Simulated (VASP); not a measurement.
# RbSrCO3F: molecular dynamics, part 3 of 4

How do the atoms of RbSrCO3F move at these temperatures? The start is a cell from a database of measured crystal structures.

VASP 6.6.1; LDA; plane waves and PAW (Sr_sv, Rb_pv, F, O, C).

So far. Step 2 (Relax the host): The run ended after 9 ionic steps, 0.069 eV below its first step, once forces and stress met EDIFFG = -0.02. Step 3 (Relax the host again, on a new basis): The start already met the threshold, so nothing moved.

### 4. Molecular dynamics

System of this step: RbSrCO3F. It takes space group P-6m2 (No. 187, hexagonal). Conventional cell: a = 5.198 Å, b = 5.198 Å, c = 4.700 Å, α = 90.00°, β = 90.00°, γ = 120.00°. Nearest to Sr lie 2 F at 2.35 Å and 6 O at 2.61 Å. Nearest to Rb lie 6 O at 2.91 Å and 3 F at 3.00 Å. F has 2 Sr at 2.35 Å and 3 Rb at 3.00 Å nearest. O has 1 C at 1.29 Å and 2 Sr at 2.61 Å and 2 Rb at 2.91 Å nearest. Nearest to C lie 3 O at 1.29 Å. Farther neighbours and most contacts between anions are not listed.

Few k-points, a looser threshold and, at fixed cell, a modest cutoff make many steps affordable, at some cost in the accuracy of forces and more in that of pressure. The electronic smearing is set to the highest ionic temperature of the stage, and to no less than 300 K.

The input, INCAR:

```
SYSTEM = RbSrCO3F
PREC = Normal
ENCUT = 340
EDIFF = 1E-04
NELM = 120
ISMEAR = -1
SIGMA = 0.0603
LREAL = Auto
ALGO = VeryFast
GGA = CA
LWAVE = .FALSE.
LCHARG = .FALSE.
NCORE = 4
IBRION = 0
NSW = 350
POTIM = 1
TEBEG = 700
TEEND = 700
ISYM = 0
ISIF = 2
NELMIN = 4
MAXMIX = 40
NBLOCK = 1
RANDOM_SEED = 407437 0 0
NWRITE = 1
MDALGO = 2
SMASS = 1
```

The input, POSCAR:

```
RbSrCO3F
1.0
   -7.7968845256      4.5015333797      4.6995014286
    7.7968845256     -4.5015333797      4.6995014286
    2.5989615086      4.5015333797     -4.6995014286
Sr Rb F O C
4 4 4 12 4
Direct
    0.5833333334      0.4166666667      0.5000000000
    0.0833333334      0.9166666667      0.5000000000
    0.0833333334      0.4166666667      0.0000000000
    0.5833333334      0.9166666666      0.0000000000
    0.0000000000      0.0000000000      0.0000000000
    0.5000000000      0.5000000000      0.0000000000
    0.5000000000      0.0000000000      0.5000000000
    0.0000000000      0.5000000000      0.5000000000
    0.3333333334      0.1666666667      0.5000000000
    0.8333333334      0.6666666667      0.5000000000
    0.8333333334      0.1666666667      0.0000000000
    0.3333333334      0.6666666667      0.0000000000
    0.3450667302      0.4401334604      0.2852001906
    0.8450667302      0.9401334604      0.2852001906
    0.8450667302      0.4401334604      0.7852001906
    0.3450667302      0.9401334604      0.7852001906
    0.3450667302      0.6549332698      0.5000000000
    0.8450667302      0.1549332698      0.5000000000
    0.8450667302      0.6549332698      0.0000000000
    0.3450667302      0.1549332698      0.0000000000
    0.5598665396      0.6549332698      0.7147998094
    0.0598665396      0.1549332698      0.7147998094
    0.0598665396      0.6549332698      0.2147998094
    0.5598665396      0.1549332698      0.2147998094
    0.4166666667      0.5833333334      0.5000000000
    0.9166666667      0.0833333334      0.5000000000
    0.9166666667      0.5833333334      0.0000000000
    0.4166666667      0.0833333334      0.0000000000
```

The input, KPOINTS:

```
Automatic mesh
0
Gamma
1 1 1
0 0 0
```

The projector-augmented-wave data sets are Sr_sv, Rb_pv, F, O and C (LDA family, release 64).

Command:

```
mpirun -np 4 vasp_gam
```

The log of the run:

```text
[banner, memory and clock lines left out]
running    4 mpi-ranks, on    1 nodes
 distrk:  each k-point on    4 cores,    1 groups
 distr:  one band on    4 cores,    1 groups

 POSCAR found type information on POSCAR SrRbF O C
 POSCAR found :  5 types and      28 ions
 LDA part: xc-table for (Slater(with rela. corr.)+CA(PZ))
 , standard interpolation
 POSCAR, INCAR and KPOINTS ok, starting setup
 FFT: planning ... GRIDC
 FFT: planning ... GRID_SOFT
 FFT: planning ... GRID
 WAVECAR not read
 prediction of wavefunctions initialized - no I/O
 entering main loop
       N       E                     dE             d eps       ncg     rms          rms(c)
RMM:   1     0.299319496859E+04    0.29932E+04   -0.67864E+04   110   0.104E+03
RMM:   2     0.789919494811E+03   -0.22033E+04   -0.24905E+04   110   0.337E+02
RMM:   3     0.213998566642E+03   -0.57592E+03   -0.89843E+03   110   0.203E+02
RMM:   4    -0.450206031339E+02   -0.25902E+03   -0.29101E+03   110   0.140E+02
RMM:   5    -0.154710077919E+03   -0.10969E+03   -0.10558E+03   110   0.771E+01
RMM:   6    -0.197711577245E+03   -0.43001E+02   -0.37165E+02   110   0.478E+01
RMM:   7    -0.209201164747E+03   -0.11490E+02   -0.11371E+02   110   0.250E+01
RMM:   8    -0.213416600764E+03   -0.42154E+01   -0.39735E+01   110   0.152E+01
RMM:   9    -0.217192384577E+03   -0.37758E+01   -0.37189E+01   284   0.919E+00
RMM:  10    -0.217675349670E+03   -0.48297E+00   -0.47143E+00   388   0.358E+00
RMM:  11    -0.217775676620E+03   -0.10033E+00   -0.92571E-01   397   0.159E+00
RMM:  12    -0.217803134872E+03   -0.27458E-01   -0.25373E-01   397   0.886E-01    0.440E+01
RMM:  13    -0.201584539098E+03    0.16219E+02   -0.69145E+01   398   0.190E+01    0.344E+01
RMM:  14    -0.200303550629E+03    0.12810E+01   -0.24142E+00   335   0.367E+00    0.181E+01
RMM:  15    -0.199835035374E+03    0.46852E+00   -0.14072E+00   308   0.304E+00    0.160E+00
RMM:  16    -0.199834144952E+03    0.89042E-03   -0.20334E-01   308   0.825E-01    0.808E-01
RMM:  17    -0.199839594865E+03   -0.54499E-02   -0.11036E-01   288   0.657E-01    0.318E-01
RMM:  18    -0.199842478020E+03   -0.28832E-02   -0.38228E-02   345   0.312E-01    0.222E-01
RMM:  19    -0.199844466043E+03   -0.19880E-02   -0.19321E-02   314   0.268E-01    0.185E-01
RMM:  20    -0.199844827866E+03   -0.36182E-03   -0.96650E-03   312   0.158E-01    0.734E-02
RMM:  21    -0.199845198280E+03   -0.37041E-03   -0.38573E-03   301   0.102E-01    0.381E-02
RMM:  22    -0.199845359008E+03   -0.16073E-03   -0.17174E-03   216   0.641E-02    0.279E-02
RMM:  23    -0.199845425002E+03   -0.65994E-04   -0.79430E-04   188   0.496E-02
      1 T=   700. E= -.19740276E+03 F= -.19984543E+03 E0= -.19984543E+03  EK= 0.24427E+01 SP= 0.00E+00 SK= 0.00E+00
 bond charge predicted
       N       E                     dE             d eps       ncg     rms          rms(c)
RMM:   1    -0.199777847871E+03    0.67511E-01   -0.11000E+01   220   0.104E+01    0.576E-01
RMM:   2    -0.199810517839E+03   -0.32670E-01   -0.42761E-01   220   0.241E+00    0.610E-01
RMM:   3    -0.199816558309E+03   -0.60405E-02   -0.68290E-02   253   0.693E-01    0.581E-01
RMM:   4    -0.199816855897E+03   -0.29759E-03   -0.15427E-02   297   0.290E-01    0.498E-01
RMM:   5    -0.199816040668E+03    0.81523E-03   -0.79488E-03   256   0.226E-01    0.166E-01
RMM:   6    -0.199816224425E+03   -0.18376E-03   -0.20239E-03   296   0.108E-01    0.185E-01
RMM:   7    -0.199815887153E+03    0.33727E-03   -0.11224E-03   257   0.799E-02    0.707E-02
RMM:   8    -0.199815889001E+03   -0.18479E-05   -0.53228E-04   194   0.466E-02
      2 T=   691. E= -.19740254E+03 F= -.19981589E+03 E0= -.19981589E+03  EK= 0.24134E+01 SP= -.33E-06 SK= 0.96E-10
[...]
WARNING in EDDRMM: call to ZHEGV failed, returncode =   6  3     73
[... from here on, the cycles between the ionic steps are left out ...]
      6 T=   572. E= -.19739789E+03 F= -.19939297E+03 E0= -.19939297E+03  EK= 0.19960E+01 SP= -.11E-02 SK= 0.15E-03
     11 T=   521. E= -.19740016E+03 F= -.19921008E+03 E0= -.19921008E+03  EK= 0.18187E+01 SP= -.11E-01 SK= 0.26E-02
     16 T=   455. E= -.19739871E+03 F= -.19896126E+03 E0= -.19896126E+03  EK= 0.15887E+01 SP= -.36E-01 SK= 0.10E-01
     21 T=   451. E= -.19739987E+03 F= -.19891911E+03 E0= -.19891911E+03  EK= 0.15730E+01 SP= -.80E-01 SK= 0.26E-01
     26 T=   416. E= -.19740133E+03 F= -.19875924E+03 E0= -.19875924E+03  EK= 0.14527E+01 SP= -.14E+00 SK= 0.49E-01
     31 T=   326. E= -.19739860E+03 F= -.19839762E+03 E0= -.19839762E+03  EK= 0.11377E+01 SP= -.23E+00 SK= 0.92E-01
     36 T=   360. E= -.19740216E+03 F= -.19846149E+03 E0= -.19846149E+03  EK= 0.12560E+01 SP= -.35E+00 SK= 0.15E+00
     41 T=   357. E= -.19740005E+03 F= -.19837760E+03 E0= -.19837760E+03  EK= 0.12456E+01 SP= -.49E+00 SK= 0.22E+00
     46 T=   433. E= -.19740431E+03 F= -.19854829E+03 E0= -.19854829E+03  EK= 0.15100E+01 SP= -.66E+00 SK= 0.29E+00
     51 T=   344. E= -.19740076E+03 F= -.19812494E+03 E0= -.19812494E+03  EK= 0.11989E+01 SP= -.85E+00 SK= 0.38E+00
     56 T=   383. E= -.19740393E+03 F= -.19815561E+03 E0= -.19815561E+03  EK= 0.13352E+01 SP= -.11E+01 SK= 0.49E+00
[...]
WARNING in EDDRMM: call to ZHEGV failed, returncode =   6  3     71
     61 T=   390. E= -.19740269E+03 F= -.19803943E+03 E0= -.19803943E+03  EK= 0.13606E+01 SP= -.13E+01 SK= 0.59E+00
     66 T=   441. E= -.19740417E+03 F= -.19806346E+03 E0= -.19806346E+03  EK= 0.15377E+01 SP= -.16E+01 SK= 0.71E+00
     71 T=   508. E= -.19740503E+03 F= -.19809812E+03 E0= -.19809812E+03  EK= 0.17723E+01 SP= -.19E+01 SK= 0.79E+00
     76 T=   569. E= -.19740431E+03 F= -.19807825E+03 E0= -.19807825E+03  EK= 0.19842E+01 SP= -.22E+01 SK= 0.87E+00
     81 T=   612. E= -.19740785E+03 F= -.19796014E+03 E0= -.19796014E+03  EK= 0.21376E+01 SP= -.25E+01 SK= 0.91E+00
     86 T=   547. E= -.19740392E+03 F= -.19746337E+03 E0= -.19746337E+03  EK= 0.19080E+01 SP= -.28E+01 SK= 0.97E+00
     91 T=   688. E= -.19740855E+03 F= -.19767011E+03 E0= -.19767011E+03  EK= 0.24004E+01 SP= -.32E+01 SK= 0.10E+01
     96 T=   790. E= -.19740968E+03 F= -.19767085E+03 E0= -.19767085E+03  EK= 0.27583E+01 SP= -.35E+01 SK= 0.99E+00
    101 T=   868. E= -.19741335E+03 F= -.19755467E+03 E0= -.19755467E+03  EK= 0.30289E+01 SP= -.38E+01 SK= 0.93E+00
    106 T=   809. E= -.19741210E+03 F= -.19696662E+03 E0= -.19696662E+03  EK= 0.28250E+01 SP= -.41E+01 SK= 0.86E+00
    111 T=   779. E= -.19741162E+03 F= -.19651675E+03 E0= -.19651675E+03  EK= 0.27187E+01 SP= -.44E+01 SK= 0.82E+00
    116 T=   933. E= -.19741482E+03 F= -.19669876E+03 E0= -.19669876E+03  EK= 0.32560E+01 SP= -.47E+01 SK= 0.76E+00
    121 T=  1039. E= -.19741813E+03 F= -.19666762E+03 E0= -.19666762E+03  EK= 0.36259E+01 SP= -.50E+01 SK= 0.64E+00
    126 T=   925. E= -.19741826E+03 F= -.19590969E+03 E0= -.19590969E+03  EK= 0.32292E+01 SP= -.53E+01 SK= 0.53E+00
    131 T=   807. E= -.19741689E+03 F= -.19520572E+03 E0= -.19520572E+03  EK= 0.28150E+01 SP= -.55E+01 SK= 0.48E+00
    136 T=   874. E= -.19741683E+03 F= -.19517346E+03 E0= -.19517346E+03  EK= 0.30486E+01 SP= -.57E+01 SK= 0.44E+00
    141 T=  1118. E= -.19742543E+03 F= -.19573365E+03 E0= -.19573365E+03  EK= 0.39006E+01 SP= -.59E+01 SK= 0.35E+00
[...]
WARNING in EDDRMM: call to ZHEGV failed, returncode =   6  3     57
    146 T=  1046. E= -.19742173E+03 F= -.19519315E+03 E0= -.19519315E+03  EK= 0.36495E+01 SP= -.61E+01 SK= 0.24E+00
    151 T=   913. E= -.19742213E+03 F= -.19451961E+03 E0= -.19451961E+03  EK= 0.31859E+01 SP= -.63E+01 SK= 0.18E+00
    156 T=   892. E= -.19742323E+03 F= -.19427628E+03 E0= -.19427628E+03  EK= 0.31134E+01 SP= -.64E+01 SK= 0.14E+00
    161 T=   928. E= -.19742330E+03 F= -.19424932E+03 E0= -.19424932E+03  EK= 0.32386E+01 SP= -.65E+01 SK= 0.11E+00
[...]
WARNING in EDDRMM: call to ZHEGV failed, returncode =   8  4     79
    166 T=  1104. E= -.19743087E+03 F= -.19473146E+03 E0= -.19473146E+03  EK= 0.38546E+01 SP= -.66E+01 SK= 0.63E-01
    171 T=   954. E= -.19742377E+03 F= -.19409413E+03 E0= -.19409413E+03  EK= 0.33288E+01 SP= -.67E+01 SK= 0.27E-01
    176 T=   937. E= -.19742704E+03 F= -.19397998E+03 E0= -.19397998E+03  EK= 0.32715E+01 SP= -.67E+01 SK= 0.13E-01
    181 T=  1036. E= -.19742955E+03 F= -.19429075E+03 E0= -.19429075E+03  EK= 0.36171E+01 SP= -.68E+01 SK= 0.17E-02
[...]
WARNING in EDDRMM: call to ZHEGV failed, returncode =   8  4     39
    186 T=  1107. E= -.19742549E+03 F= -.19453496E+03 E0= -.19453496E+03  EK= 0.38650E+01 SP= -.68E+01 SK= 0.19E-02
    191 T=  1349. E= -.19743774E+03 F= -.19545364E+03 E0= -.19545364E+03  EK= 0.47068E+01 SP= -.67E+01 SK= 0.31E-01
    196 T=  1117. E= -.19742616E+03 F= -.19477912E+03 E0= -.19477912E+03  EK= 0.38975E+01 SP= -.66E+01 SK= 0.95E-01
    201 T=  1092. E= -.19743407E+03 F= -.19488941E+03 E0= -.19488941E+03  EK= 0.38125E+01 SP= -.65E+01 SK= 0.16E+00
[...]
WARNING in EDDRMM: call to ZHEGV failed, returncode =   6  3     42
    206 T=   946. E= -.19742925E+03 F= -.19459142E+03 E0= -.19459142E+03  EK= 0.33007E+01 SP= -.64E+01 SK= 0.23E+00
    211 T=  1006. E= -.19743181E+03 F= -.19503678E+03 E0= -.19503678E+03  EK= 0.35126E+01 SP= -.62E+01 SK= 0.29E+00
    216 T=  1097. E= -.19743456E+03 F= -.19565865E+03 E0= -.19565865E+03  EK= 0.38274E+01 SP= -.60E+01 SK= 0.40E+00
    221 T=   971. E= -.19743044E+03 F= -.19554659E+03 E0= -.19554659E+03  EK= 0.33883E+01 SP= -.58E+01 SK= 0.51E+00
    226 T=   928. E= -.19743251E+03 F= -.19573605E+03 E0= -.19573605E+03  EK= 0.32371E+01 SP= -.55E+01 SK= 0.60E+00
    231 T=   947. E= -.19743225E+03 F= -.19615507E+03 E0= -.19615507E+03  EK= 0.33043E+01 SP= -.53E+01 SK= 0.68E+00
    236 T=  1060. E= -.19743572E+03 F= -.19697101E+03 E0= -.19697101E+03  EK= 0.37002E+01 SP= -.50E+01 SK= 0.81E+00
    241 T=   979. E= -.19743364E+03 F= -.19715183E+03 E0= -.19715183E+03  EK= 0.34151E+01 SP= -.47E+01 SK= 0.96E+00
    246 T=   827. E= -.19743364E+03 F= -.19705599E+03 E0= -.19705599E+03  EK= 0.28857E+01 SP= -.43E+01 SK= 0.11E+01
    251 T=   719. E= -.19743487E+03 F= -.19706581E+03 E0= -.19706581E+03  EK= 0.25096E+01 SP= -.40E+01 SK= 0.11E+01
    256 T=   663. E= -.19743492E+03 F= -.19721080E+03 E0= -.19721080E+03  EK= 0.23151E+01 SP= -.36E+01 SK= 0.11E+01
    261 T=   683. E= -.19743824E+03 F= -.19762349E+03 E0= -.19762349E+03  EK= 0.23851E+01 SP= -.33E+01 SK= 0.11E+01
    266 T=   570. E= -.19743743E+03 F= -.19754214E+03 E0= -.19754214E+03  EK= 0.19891E+01 SP= -.29E+01 SK= 0.10E+01
    271 T=   442. E= -.19743655E+03 F= -.19733321E+03 E0= -.19733321E+03  EK= 0.15428E+01 SP= -.26E+01 SK= 0.95E+00
    276 T=   397. E= -.19743734E+03 F= -.19736597E+03 E0= -.19736597E+03  EK= 0.13854E+01 SP= -.23E+01 SK= 0.83E+00
    281 T=   445. E= -.19743974E+03 F= -.19770513E+03 E0= -.19770513E+03  EK= 0.15519E+01 SP= -.20E+01 SK= 0.70E+00
    286 T=   451. E= -.19743907E+03 F= -.19790441E+03 E0= -.19790441E+03  EK= 0.15723E+01 SP= -.17E+01 SK= 0.61E+00
    291 T=   407. E= -.19743893E+03 F= -.19790728E+03 E0= -.19790728E+03  EK= 0.14219E+01 SP= -.15E+01 SK= 0.52E+00
    296 T=   395. E= -.19743945E+03 F= -.19799538E+03 E0= -.19799538E+03  EK= 0.13787E+01 SP= -.12E+01 SK= 0.42E+00
    301 T=   402. E= -.19743869E+03 F= -.19813516E+03 E0= -.19813516E+03  EK= 0.14047E+01 SP= -.10E+01 SK= 0.33E+00
    306 T=   470. E= -.19744131E+03 F= -.19848892E+03 E0= -.19848892E+03  EK= 0.16421E+01 SP= -.86E+00 SK= 0.26E+00
    311 T=   459. E= -.19744094E+03 F= -.19855695E+03 E0= -.19855695E+03  EK= 0.16016E+01 SP= -.69E+00 SK= 0.21E+00
    316 T=   427. E= -.19744124E+03 F= -.19853480E+03 E0= -.19853480E+03  EK= 0.14886E+01 SP= -.55E+00 SK= 0.16E+00
    321 T=   388. E= -.19744094E+03 F= -.19847016E+03 E0= -.19847016E+03  EK= 0.13535E+01 SP= -.43E+00 SK= 0.11E+00
    326 T=   406. E= -.19744223E+03 F= -.19858805E+03 E0= -.19858805E+03  EK= 0.14163E+01 SP= -.33E+00 SK= 0.64E-01
    331 T=   427. E= -.19744242E+03 F= -.19870730E+03 E0= -.19870730E+03  EK= 0.14913E+01 SP= -.26E+00 SK= 0.35E-01
    336 T=   418. E= -.19744229E+03 F= -.19870497E+03 E0= -.19870497E+03  EK= 0.14581E+01 SP= -.21E+00 SK= 0.14E-01
    341 T=   424. E= -.19744352E+03 F= -.19874549E+03 E0= -.19874549E+03  EK= 0.14800E+01 SP= -.18E+00 SK= 0.29E-02
[...]
WARNING in EDDRMM: call to ZHEGV failed, returncode =   8  4     38
    346 T=   429. E= -.19744281E+03 F= -.19876601E+03 E0= -.19876601E+03  EK= 0.14970E+01 SP= -.17E+00 SK= 0.15E-03
    349 T=   462. E= -.19744367E+03 F= -.19887885E+03 E0= -.19887885E+03  EK= 0.16130E+01 SP= -.18E+00 SK= 0.24E-02
Information: wavefunction orthogonal band   97  0.8980
Information: wavefunction orthogonal band  100  0.8946
Information: wavefunction orthogonal band  103  0.8657
 bond charge predicted
 prediction of wavefunctions
       N       E                     dE             d eps       ncg     rms          rms(c)
RMM:   1    -0.198925667199E+03   -0.46857E-01   -0.56105E-02   233   0.461E-01    0.444E-02
RMM:   2    -0.198926513001E+03   -0.84580E-03   -0.86318E-03   311   0.206E-01    0.331E-02
RMM:   3    -0.198926659204E+03   -0.14620E-03   -0.15888E-03   290   0.810E-02    0.282E-02
RMM:   4    -0.198926685158E+03   -0.25954E-04   -0.35680E-04   170   0.391E-02
    350 T=   477. E= -.19744382E+03 F= -.19892669E+03 E0= -.19892669E+03  EK= 0.16631E+01 SP= -.18E+00 SK= 0.36E-02
Information: wavefunction orthogonal band   94  0.8777
Information: wavefunction orthogonal band  109  0.8639
 bond charge predicted
 prediction of wavefunctions
 wavefunctions rotated
```

The job ended after 14 min (4 MPI ranks of AMD EPYC 7R43, shared host; peak memory 0.57 GiB; 54 min of CPU time).

OUTCAR, selected parts (step 4):

```text
 Found      1 irreducible k-points:

   k-points           NKPTS =      1   k-points in BZ     NKDIM =      1   number of bands    NBANDS=    110

   dimension x,y,z NGX =    48 NGY =   48 NGZ =   32
   dimension x,y,z NGXF=    96 NGYF=   96 NGZF=   64

   ENCUT  =  340.0 eV  24.99 Ry    5.00 a.u.  15.27 15.27 10.54*2*pi/ulx,y,z

   NELECT =     184.0000    total number of electrons

 E-fermi :   0.7745

 k-point     1 :       0.0000    0.0000    0.0000
  band No.  band energies     occupation
    ...
     88      -1.9934      2.00000
     89      -1.4529      2.00000
     90      -1.2702      2.00000
     91      -1.2243      2.00000
     92      -0.7709      2.00000
     93       4.1040      0.00000
     94       5.1691      0.00000
     95       5.2440      0.00000
     96       5.8893      0.00000
     97       5.9522      0.00000
    ...

  Total      -39.0269537    -40.2661991    -45.8595477      4.2966436      0.5210339      0.4677843
  in kB     -142.1586007   -146.6726448   -167.0468361     15.6508461      1.8979049      1.7039394
  external PRESSURE =    -151.9593605 kB  Pullay stress =       0.0000000 kB

  energy-cutoff  :      340.00
  volume of cell :      439.85
      direct lattice vectors                 reciprocal lattice vectors
    -7.796884526  4.501533380  4.699501429     0.000000000  0.111073263  0.106394265
     7.796884526 -4.501533380  4.699501429     0.096192267  0.055536631  0.106394265
     2.598961509  4.501533380 -4.699501429     0.096192267  0.166609894  0.000000000

 POSITION                                       TOTAL-FORCE (eV/Angst)
 -----------------------------------------------------------------------------------
      0.07067      3.05144      2.32753        -0.519732     -0.645006      0.367510
      7.83133     -1.59619      2.32740        -0.039222      0.423583      0.592371
      2.64098     -1.44142      2.35502        -0.481705      0.024785      0.687655
      2.68273     -1.46014      6.95794        -0.433990     -0.373743      0.281468
      2.50898      4.36985      4.75775         0.364061      0.073005     -0.037870
     -0.09325      0.06622      4.77037         0.176107     -0.480664     -0.374718
     -2.59038      4.65250      0.00353        -0.036912     -0.245841     -0.095785
     -2.60383      4.37034      4.67162        -0.009335     -0.146446      0.061494
     -0.02190      3.00570      0.03089        -0.018724      0.068987     -0.383356
     -0.04068      2.62999      4.73985        -0.078713      0.573966     -0.353379
     -2.68170      7.34844      0.10490         0.176526      0.139937     -1.055968
      2.46387     -0.92571      4.69416         0.172153     -0.196039      0.091775
      1.48805      0.86343      2.39783        -0.291539      0.030793     -0.027254
      1.54423      0.80875      7.34856        -1.154383     -0.209582     -0.045921
     -1.17653      5.37564      2.47162        -1.295984     -1.898978     -0.335984
      6.76601      0.91445      1.90389        -0.633131     -0.171562      0.097881
      3.68600      0.89646      2.15878         0.642287      0.802382      0.092089
     -4.04526      5.29854      2.47658         0.732992     -0.690096      0.068806
      1.06409      5.34205      2.44920         0.304397     -0.348543     -0.270274
      1.13421      5.30387     -2.43142         0.301033      1.063750      0.111160
      2.48866      2.85650      2.34928         1.387374     -1.377500      0.000031
      2.69220      2.70972     -2.41763        -0.958764      0.011545      0.156771
      5.10422     -1.74850      2.56699         0.998740      0.103038     -0.451720
     -2.55605      2.80605      2.19980         0.825057      1.199848      0.243430
      2.58131      1.53664      2.31296        -1.006099      0.644212     -0.213996
     -5.15938      5.92837      2.47319         0.994176      1.341901     -0.166962
     -0.06431      5.94992      2.46655         0.696609      2.643482      0.922840
     -2.51510      1.54559      2.11556        -0.807791     -2.374771      0.029812
 -----------------------------------------------------------------------------------
    total drift:                                0.005488     -0.013558     -0.008094

  FREE ENERGIE OF THE ION-ELECTRON SYSTEM (eV)
  ---------------------------------------------------
  free  energy   TOTEN  =      -198.9266851582 eV

  energy  without entropy=     -198.9266851582  energy(sigma->0) =     -198.92668516

[... 3 further parts left out ...]
```

(Continued in part 4 of 4.)

[Lines on the potential files, build, host, timing and source positions are cut from VASP's logs without a mark.]

[Logs are printed without paths, hosts, clocks, repeated set-up lines and the standing remarks that a program may print on its own settings, such as how far it seeks lower states.]

[Hosts, paths, dates, database ids (printed as entryN), source tags and the programs' standing remarks are cut or masked in the printed files.]

[Runs that stopped without an error message from VASP are left out.]
